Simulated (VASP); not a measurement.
Write the native input for VASP 6.6.1 that does the following.

| Property | Result |
| --- | --- |
| Task | relaxation of the atoms |
| Functional | PBE |
| Dispersion | D3 |
| Potentials or basis | VASP PAW PBE potentials, release 64 (Sc_sv, S) |
| Cutoff | 520 eV |
| k mesh | 8 × 8 × 1 |
| Occupations | gaussian, width 0.05 eV |
| Spin | no spin polarisation |
| Dipole correction | yes |
| Atoms held fixed (from 0) | [0, 4, 1, 5] |
| Further INCAR settings | ALGO = Normal; EDIFF = 1e-06; IBRION = 2; EDIFFG = -0.01; NSW = 40 |

The structure of ScS lies in POSCAR:

```
ScS
1.0
    3.6529136316      0.0000000000      0.0000000000
   -1.8264568158      3.1635160028      0.0000000000
    0.0000000000      0.0000000000     25.4390702172
Sc S
4 4
Selective dynamics
Direct
    0.3333333333      0.6666666667      0.2948220959  F F F
    0.0000000000      0.0000000000      0.4120666125  F F F
    0.6666666667      0.3333333333      0.5293111292  T T T
    0.3333333333      0.6666666667      0.6465556458  T T T
    0.6666666667      0.3333333333      0.3534443542  F F F
    0.3333333333      0.6666666667      0.4706888708  F F F
    0.0000000000      0.0000000000      0.5879333875  T T T
    0.6666666667      0.3333333333      0.7051779041  T T T
```

The cell isn't the ideal one: the (1 1 1) slab of ScS, cut from the database cell, not relaxed.

One way to write it, as run:

INCAR

```
SYSTEM = ScS
PREC = Accurate ; ENCUT = 520
EDIFF = 1E-6 ; ISMEAR = 0
SIGMA = 0.05 ; LREAL = .False.
LASPH = .True. ; NELM = 100
ALGO = Normal ; ISIF = 2
LWAVE = .False. ; LCHARG = .False.
LDIPOL = .True. ; IDIPOL = 3
DIPOL = 0.5 0.5 0.500 ; GGA = PE
IVDW = 11 ; IBRION = 2
NSW = 40 ; EDIFFG = -0.01
```

KPOINTS

```
Automatic mesh
0
Gamma
  8 8 1
  0 0 0
```

Potentials or basis: VASP PAW PBE potentials, release 64 (Sc_sv, S).

Run with:

```console
$ cat potpaw_PBE.64/Sc_sv/POTCAR potpaw_PBE.64/S/POTCAR > POTCAR
$ mpirun -np 1 vasp_std > vasp.out
```

It gave:

| Quantity | Value |
| --- | --- |
| Energy gained by relaxing | 37.4 meV/atom |
| Ionic steps | 17 |
| Band gap on the k mesh | none (metal or under the smearing width) |
| Dispersion energy per atom | -0.203 eV |

It took 45 min on 1 thread of AMD EPYC 7R43 64-Core Processor (Zen 3), with other jobs on the host, peak memory 0.42 GiB.
